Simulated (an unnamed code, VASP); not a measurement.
## TiS2 in two plane-wave programs

One calculation is typed for both programs; each brings its own data sets. How far apart do they land? The cell is taken from a series of runs on this material, whose earlier steps may have relaxed, scaled, displaced or heated it; both programs get it as it stands.

Method: plane waves, with VASP 6.6.1 beside it; PBE with D3(BJ), in the unnamed code.

**1. The structure**

The structure is trigonal, space group P-3m1 (No. 164). The conventional cell has a = 3.260 Å, b = 3.260 Å, c = 5.592 Å, α = 90.00°, β = 90.00°, γ = 120.00°. S has 3 Ti at 2.39 Å nearest. Nearest to Ti lie 6 S at 2.39 Å. Farther neighbours and most contacts between anions are not listed.

Structure file:

```xyz
3
Lattice="3.2597 0.0000 0.0000 -1.6299 2.8230 0.0000 0.0000 0.0000 5.5922" Properties=species:S:1:pos:R:3 pbc="T T T"
S     0.0000    1.8820    1.4699
S     1.6299    0.9410    4.1223
Ti    0.0000    0.0000    0.0000
```

**2. VASP: zone-centre phonons, PBE with D3(BJ)**

Second derivatives magnify differences that forces hide, and they need a tight electronic threshold.

Lines of VASP's logs that name or quote its potential files are left out.

INCAR reads:

```
SYSTEM = TiS2
PREC = Accurate
ENCUT = 500
EDIFF = 1E-08
NELM = 120
ISMEAR = 1
SIGMA = 0.2
LREAL = .FALSE.
ALGO = Normal
GGA = PE
IVDW = 12
NBANDS = 18
LASPH = .TRUE.
LORBIT = 11
LWAVE = .FALSE.
LCHARG = .FALSE.
ISIF = 2
IBRION = 6
NFREE = 2
POTIM = 0.015
NSW = 1
GGA_COMPAT = .FALSE.
KPAR = 2
```

POSCAR reads:

```
TiS2
1.0
    3.2597413843      0.0000000000      0.0000000000
   -1.6298706922      2.8230188486      0.0000000000
    0.0000000000      0.0000000000      5.5922129085
S Ti
2 1
Direct
    0.3333333333      0.6666666667      0.2628478506
    0.6666666667      0.3333333333      0.7371521494
    0.0000000000      0.0000000000      0.0000000000
```

KPOINTS reads:

```
Automatic mesh
0
Gamma
15 15 8
0 0 0
```

PAW data sets: S and Ti_sv (PBE family, release 64).

Started as:

```sh
$ mpirun -np 2 vasp_std
```

Numbers of over 12 decimals in the logs are rounded to 6 here.

The log of the run:

```text
[banner, memory and clock lines left out]
running    2 mpi-ranks, on    1 nodes
 distrk:  each k-point on    1 cores,    2 groups
 distr:  one band on    1 cores,    1 groups

 POSCAR found type information on POSCAR S Ti
 POSCAR found :  2 types and       3 ions
 LDA part: xc-table for (Slater+PW92), standard interpolation
 POSCAR, INCAR and KPOINTS ok, starting setup
 FFT: planning ... GRIDC
 FFT: planning ... GRID_SOFT
 FFT: planning ... GRID
 WAVECAR not read
 entering main loop
       N       E                     dE             d eps       ncg     rms          rms(c)
DAV:   1     0.209322626741E+03    0.20932E+03   -0.11553E+04  6912   0.133E+03
DAV:   2    -0.170415746051E+01   -0.21103E+03   -0.20521E+03  7254   0.354E+02
DAV:   3    -0.222248447796E+02   -0.20521E+02   -0.19813E+02  9936   0.103E+02
DAV:   4    -0.230083039313E+02   -0.78346E+00   -0.78200E+00  8914   0.190E+01
DAV:   5    -0.230348581711E+02   -0.26554E-01   -0.26547E-01 10242   0.331E+00    0.156E+01
DAV:   6    -0.208584527566E+02    0.21764E+01   -0.29397E+01  8184   0.459E+01    0.108E+01
DAV:   7    -0.199863497017E+02    0.87210E+00   -0.15406E+01  8570   0.296E+01    0.630E+00
DAV:   8    -0.198034642811E+02    0.18289E+00   -0.26037E+00  8222   0.134E+01    0.250E+00
DAV:   9    -0.197604197296E+02    0.43045E-01   -0.34044E-01  8582   0.482E+00    0.706E-01
DAV:  10    -0.197609029990E+02   -0.48327E-03   -0.16680E-02  7998   0.108E+00    0.319E-01
DAV:  11    -0.197618698918E+02   -0.96689E-03   -0.63359E-03 10104   0.593E-01    0.304E-01
DAV:  12    -0.197608718028E+02    0.99809E-03   -0.33561E-03  9398   0.430E-01    0.882E-02
DAV:  13    -0.197608634892E+02    0.83137E-05   -0.23065E-04  8178   0.118E-01    0.368E-02
DAV:  14    -0.197608539717E+02    0.95175E-05   -0.36629E-05  8788   0.377E-02    0.114E-02
DAV:  15    -0.197608539135E+02    0.58256E-07   -0.17715E-06  9916   0.916E-03    0.511E-03
DAV:  16    -0.197608541701E+02   -0.25669E-06   -0.14404E-06  8724   0.752E-03    0.301E-03
DAV:  17    -0.197608543199E+02   -0.14971E-06   -0.11086E-07  8008   0.312E-03    0.169E-03
DAV:  18    -0.197608542835E+02    0.36408E-07   -0.26641E-08  5962   0.144E-03    0.141E-03
DAV:  19    -0.197608542821E+02    0.13401E-08   -0.65370E-08  7048   0.196E-03
   1 F= -.21051817E+02 E0= -.21051972E+02  d E =0.465767E-03
[... from here on, the cycles between the ionic steps are left out ...]
   2 F= -.21051320E+02 E0= -.21051476E+02  d E =0.468964E-03
   3 F= -.21051320E+02 E0= -.21051476E+02  d E =0.468962E-03
   4 F= -.21050543E+02 E0= -.21050696E+02  d E =0.459042E-03
   5 F= -.21050508E+02 E0= -.21050668E+02  d E =0.480471E-03
   6 F= -.21051421E+02 E0= -.21051581E+02  d E =0.479441E-03
   7 F= -.21051421E+02 E0= -.21051581E+02  d E =0.479450E-03
   8 F= -.21049962E+02 E0= -.21050115E+02  d E =0.458857E-03
 Finite differences progress:
  Degree of freedom:   4/  4
  Displacement:        1/  2
  Total:               7/  8
 bond charge predicted
       N       E                     dE             d eps       ncg     rms          rms(c)
DAV:   1    -0.197306477016E+02    0.28349E-01   -0.25184E+00  8848   0.369E+01    0.450E-01
DAV:   2    -0.197587483453E+02   -0.28101E-01   -0.30814E-01  6918   0.466E+00    0.215E-01
DAV:   3    -0.197590292395E+02   -0.28089E-03   -0.58687E-03  9062   0.689E-01    0.127E-01
DAV:   4    -0.197590134514E+02    0.15788E-04   -0.14008E-03  8914   0.303E-01    0.863E-02
DAV:   5    -0.197589926164E+02    0.20835E-04   -0.33390E-04  9012   0.151E-01    0.365E-02
DAV:   6    -0.197589971194E+02   -0.45029E-05   -0.19407E-05  8222   0.369E-02    0.244E-02
DAV:   7    -0.197589971705E+02   -0.51164E-07   -0.34161E-06  8240   0.142E-02    0.872E-03
DAV:   8    -0.197589972243E+02   -0.53714E-07   -0.11903E-06  8122   0.820E-03    0.197E-03
DAV:   9    -0.197589971847E+02    0.39597E-07   -0.20092E-07  7962   0.360E-03    0.207E-03
DAV:  10    -0.197589971821E+02    0.25234E-08   -0.13150E-08  5120   0.791E-04
   9 F= -.21049962E+02 E0= -.21050115E+02  d E =0.458866E-03
 Finite differences progress:
  Degree of freedom:   4/  4
  Displacement:        2/  2
  Total:               8/  8
```

Parts of OUTCAR (step 2):

```text
ion  position               nearest neighbor table
   1  0.333  0.667  0.263-   3 2.39   3 2.39   3 2.39
   2  0.667  0.333  0.737-   3 2.39   3 2.39   3 2.39
   3  0.000  0.000  0.000-   1 2.39   2 2.39   2 2.39   1 2.39   2 2.39   1 2.39

  LATTYP: Found a hexagonal cell.
 ALAT       =     3.2597413843
 C/A-ratio  =     1.7155388263

 Subroutine GETGRP returns: Found 12 space group operations
 (whereof 12 operations were pure point group operations)

The static configuration has the point symmetry D_3d.

 Found    192 irreducible k-points:

   k-points           NKPTS =    192   k-points in BZ     NKDIM =    192   number of bands    NBANDS=     18

   dimension x,y,z NGX =    24 NGY =   24 NGZ =   42
   dimension x,y,z NGXF=    48 NGYF=   48 NGZF=   84

   ENCUT  =  500.0 eV  36.75 Ry    6.06 a.u.   5.94  5.94 10.20*2*pi/ulx,y,z

   NELECT =      24.0000    total number of electrons

 k-points in reciprocal lattice and weights: Automatic mesh
   0.00000000  0.00000000  0.00000000       0.001
   0.06666667 -0.00000000  0.00000000       0.003
   0.13333333  0.00000000  0.00000000       0.003
   0.20000000  0.00000000  0.00000000       0.003
   0.26666667  0.00000000  0.00000000       0.003
   0.33333333 -0.00000000  0.00000000       0.003
   0.40000000 -0.00000000  0.00000000       0.003
   0.46666667  0.00000000  0.00000000       0.003
   0.06666667  0.06666667  0.00000000       0.003
[...]
0.33333333  0.26666667  0.50000000       0.007
   0.33333333  0.33333333  0.50000000       0.001

 Edisp (eV)   -1.29096

 average (electrostatic) potential at core
       1 -84.5924       2 -84.6384       3 -74.7280

 E-fermi :   6.6494

 k-point     1 :       0.0000    0.0000    0.0000
  band No.  band energies     occupation
    ...
      6      -5.6890      2.00000
      7       0.7034      2.00000
      8       4.1497      2.00000
      9       4.1497      2.00000
     10       6.6956      0.62019
     11       7.1223     -0.00415
     12       7.1223     -0.00415
     13       7.3843     -0.00000
     14       7.3843     -0.00000
     15       7.3990     -0.00000
    ...

 k-point     2 :       0.0667   -0.0000    0.0000
  band No.  band energies     occupation
    ...
      7       0.7786      2.00000
      8       4.0104      2.00000
      9       4.1680      2.00000
     10       6.4875      1.98492
     11       6.7007      0.58095
     12       6.7329      0.35674
     13       7.3733     -0.00000
     14       7.7267     -0.00000
     15       7.7403     -0.00000
     16      10.1997     -0.00000
    ...

 k-point     3 :       0.1333    0.0000    0.0000
  band No.  band energies     occupation
    ...
      8       3.6727      2.00000
      9       4.2141      2.00000
     10       5.5049      2.00000
     11       6.2624      2.01963
     12       6.5719      1.60430
     13       7.2944     -0.00005
     14       8.0056     -0.00000
     15       8.1026     -0.00000
     16      10.1278     -0.00000
     17      10.2939     -0.00000
    ...

 Edisp (eV)   -1.29096

  Total       1.75435     1.75435    -0.00148    -0.00000     0.00000     0.00000
  in kB      54.61946    54.61946    -0.04605    -0.00000     0.00000     0.00000
  external pressure =       36.40 kB  Pullay stress =        0.00 kB

  energy-cutoff  :      500.00
  volume of cell :       51.46
      direct lattice vectors                 reciprocal lattice vectors
     3.259741384  0.000000000  0.000000000     0.306772803  0.177115360  0.000000000
    -1.629870692  2.823018849  0.000000000     0.000000000  0.354230720  0.000000000
     0.000000000  0.000000000  5.592212908     0.000000000  0.000000000  0.178820087

 POSITION                                       TOTAL-FORCE (eV/Angst)
 -----------------------------------------------------------------------------------
     -0.00000      1.88201      1.46990         0.000000     -0.000000     -0.121642
      1.62987      0.94101      4.12231         0.000000     -0.000000     -0.125811
      0.00000      0.00000     -0.01500        -0.000000      0.000000      0.247453
 -----------------------------------------------------------------------------------
    total drift:                                0.000001      0.000000      0.000066

  FREE ENERGIE OF THE ION-ELECTRON SYSTEM (eV)
  ---------------------------------------------------
  free  energy   TOTEN  =       -21.0499618289 eV

  energy  without entropy=      -21.0504206954  energy(sigma->0) =      -21.05011478

 Eigenvectors and eigenvalues of the dynamical matrix
 ----------------------------------------------------

   1 f  =   12.127539 THz    76.199578 2PiTHz  404.531172 cm-1    50.155450 meV
             X         Y         Z           dx          dy          dz
     -0.000000  1.882013  1.469901    -0.000000   -0.000000    0.462330
      1.629871  0.941006  4.122312    -0.000000   -0.000000    0.462330
      0.000000  0.000000  0.000000     0.000000    0.000000   -0.756638

   2 f  =   10.584070 THz    66.501676 2PiTHz  353.046590 cm-1    43.772179 meV
             X         Y         Z           dx          dy          dz
     -0.000000  1.882013  1.469901     0.000000    0.000000   -0.707107
      1.629871  0.941006  4.122312     0.000000    0.000000    0.707107
      0.000000  0.000000  0.000000    -0.000000   -0.000000   -0.000000

   3 f  =    7.334048 THz    46.081180 2PiTHz  244.637496 cm-1    30.331170 meV
             X         Y         Z           dx          dy          dz
     -0.000000  1.882013  1.469901     0.354105   -0.612054    0.000000
      1.629871  0.941006  4.122312    -0.354105    0.612054   -0.000000
      0.000000  0.000000  0.000000    -0.000000    0.000000   -0.000000

   4 f  =    7.334048 THz    46.081180 2PiTHz  244.637496 cm-1    30.331170 meV
             X         Y         Z           dx          dy          dz
     -0.000000  1.882013  1.469901     0.612054    0.354105   -0.000000
      1.629871  0.941006  4.122312    -0.612054   -0.354105    0.000000
      0.000000  0.000000  0.000000    -0.000000   -0.000000   -0.000000

   5 f  =    5.610552 THz    35.252141 2PiTHz  187.147886 cm-1    23.203370 meV
             X         Y         Z           dx          dy          dz
     -0.000000  1.882013  1.469901     0.231351   -0.399877    0.000000
      1.629871  0.941006  4.122312     0.231351   -0.399877    0.000000
      0.000000  0.000000  0.000000    -0.379126    0.655297    0.000000

   6 f  =    5.610552 THz    35.252141 2PiTHz  187.147886 cm-1    23.203370 meV
             X         Y         Z           dx          dy          dz
     -0.000000  1.882013  1.469901     0.399877    0.231351   -0.000000
      1.629871  0.941006  4.122312     0.399877    0.231351   -0.000000
      0.000000  0.000000  0.000000    -0.655297   -0.379126   -0.000000

   7 f/i=    0.000543 THz     0.003413 2PiTHz    0.018120 cm-1     0.002247 meV
             X         Y         Z           dx          dy          dz
     -0.000000  1.882013  1.469901    -0.000000    0.000000    0.535024
      1.629871  0.941006  4.122312    -0.000000    0.000000    0.535024
      0.000000  0.000000  0.000000    -0.000000    0.000000    0.653834

   8 f/i=    0.003429 THz     0.021547 2PiTHz    0.114389 cm-1     0.014182 meV
             X         Y         Z           dx          dy          dz
     -0.000000  1.882013  1.469901     0.534862   -0.022303    0.000000
      1.629871  0.941006  4.122312     0.534862   -0.022303    0.000000
      0.000000  0.000000  0.000000     0.652770   -0.027220    0.000000

   9 f/i=    0.003429 THz     0.021547 2PiTHz    0.114389 cm-1     0.014182 meV
             X         Y         Z           dx          dy          dz
     -0.000000  1.882013  1.469901    -0.022303   -0.534862    0.000000
      1.629871  0.941006  4.122312    -0.022303   -0.534862    0.000000
      0.000000  0.000000  0.000000    -0.027220   -0.652770    0.000000

 ELASTIC MODULI CONTR FROM IONIC RELAXATION (kBar)
 Direction    XX          YY          ZZ          XY          YZ          ZX
 --------------------------------------------------------------------------------
 XX        -438.2185   -294.9391   -711.7875      0.0000    234.5466     -0.0000
 YY        -294.9391   -438.2185   -711.7875      0.0000   -234.5466      0.0000
 ZZ        -711.7875   -711.7875  -1382.0804      0.0000     -0.0000      0.0000
 XY           0.0000      0.0000      0.0000    -71.6397      0.0000    234.5464
 YZ         234.5466   -234.5466     -0.0000      0.0000   -767.8994      0.0000
 ZX          -0.0000      0.0000      0.0000    234.5464      0.0000   -767.8982
 --------------------------------------------------------------------------------

 total charge
# of ion       s       p       d       tot
------------------------------------------
    1        1.362   2.378   0.000   3.740
    2        1.362   2.378   0.000   3.740
    3        2.197   6.216   1.883  10.296
--------------------------------------------------
tot          4.921  10.972   1.883  17.775

[... 3 further parts left out ...]
```

Levels, forces or a CONTCAR printed for this step are those of its last displaced cell, not of the structure at rest.

(Part 1 of 2 ends here.)

[Lines on the potential files, build, host, timing and source positions are cut from VASP's logs without a mark.]

[Logs are printed without paths, hosts, clocks, repeated set-up lines and the standing remarks that a program may print on its own settings, such as how far it seeks lower states.]

[Hosts, paths, dates, database ids (printed as entryN), source tags and the programs' standing remarks are cut or masked in the printed files.]

[VASP runs that did not converge can be left out without a line of their own.]
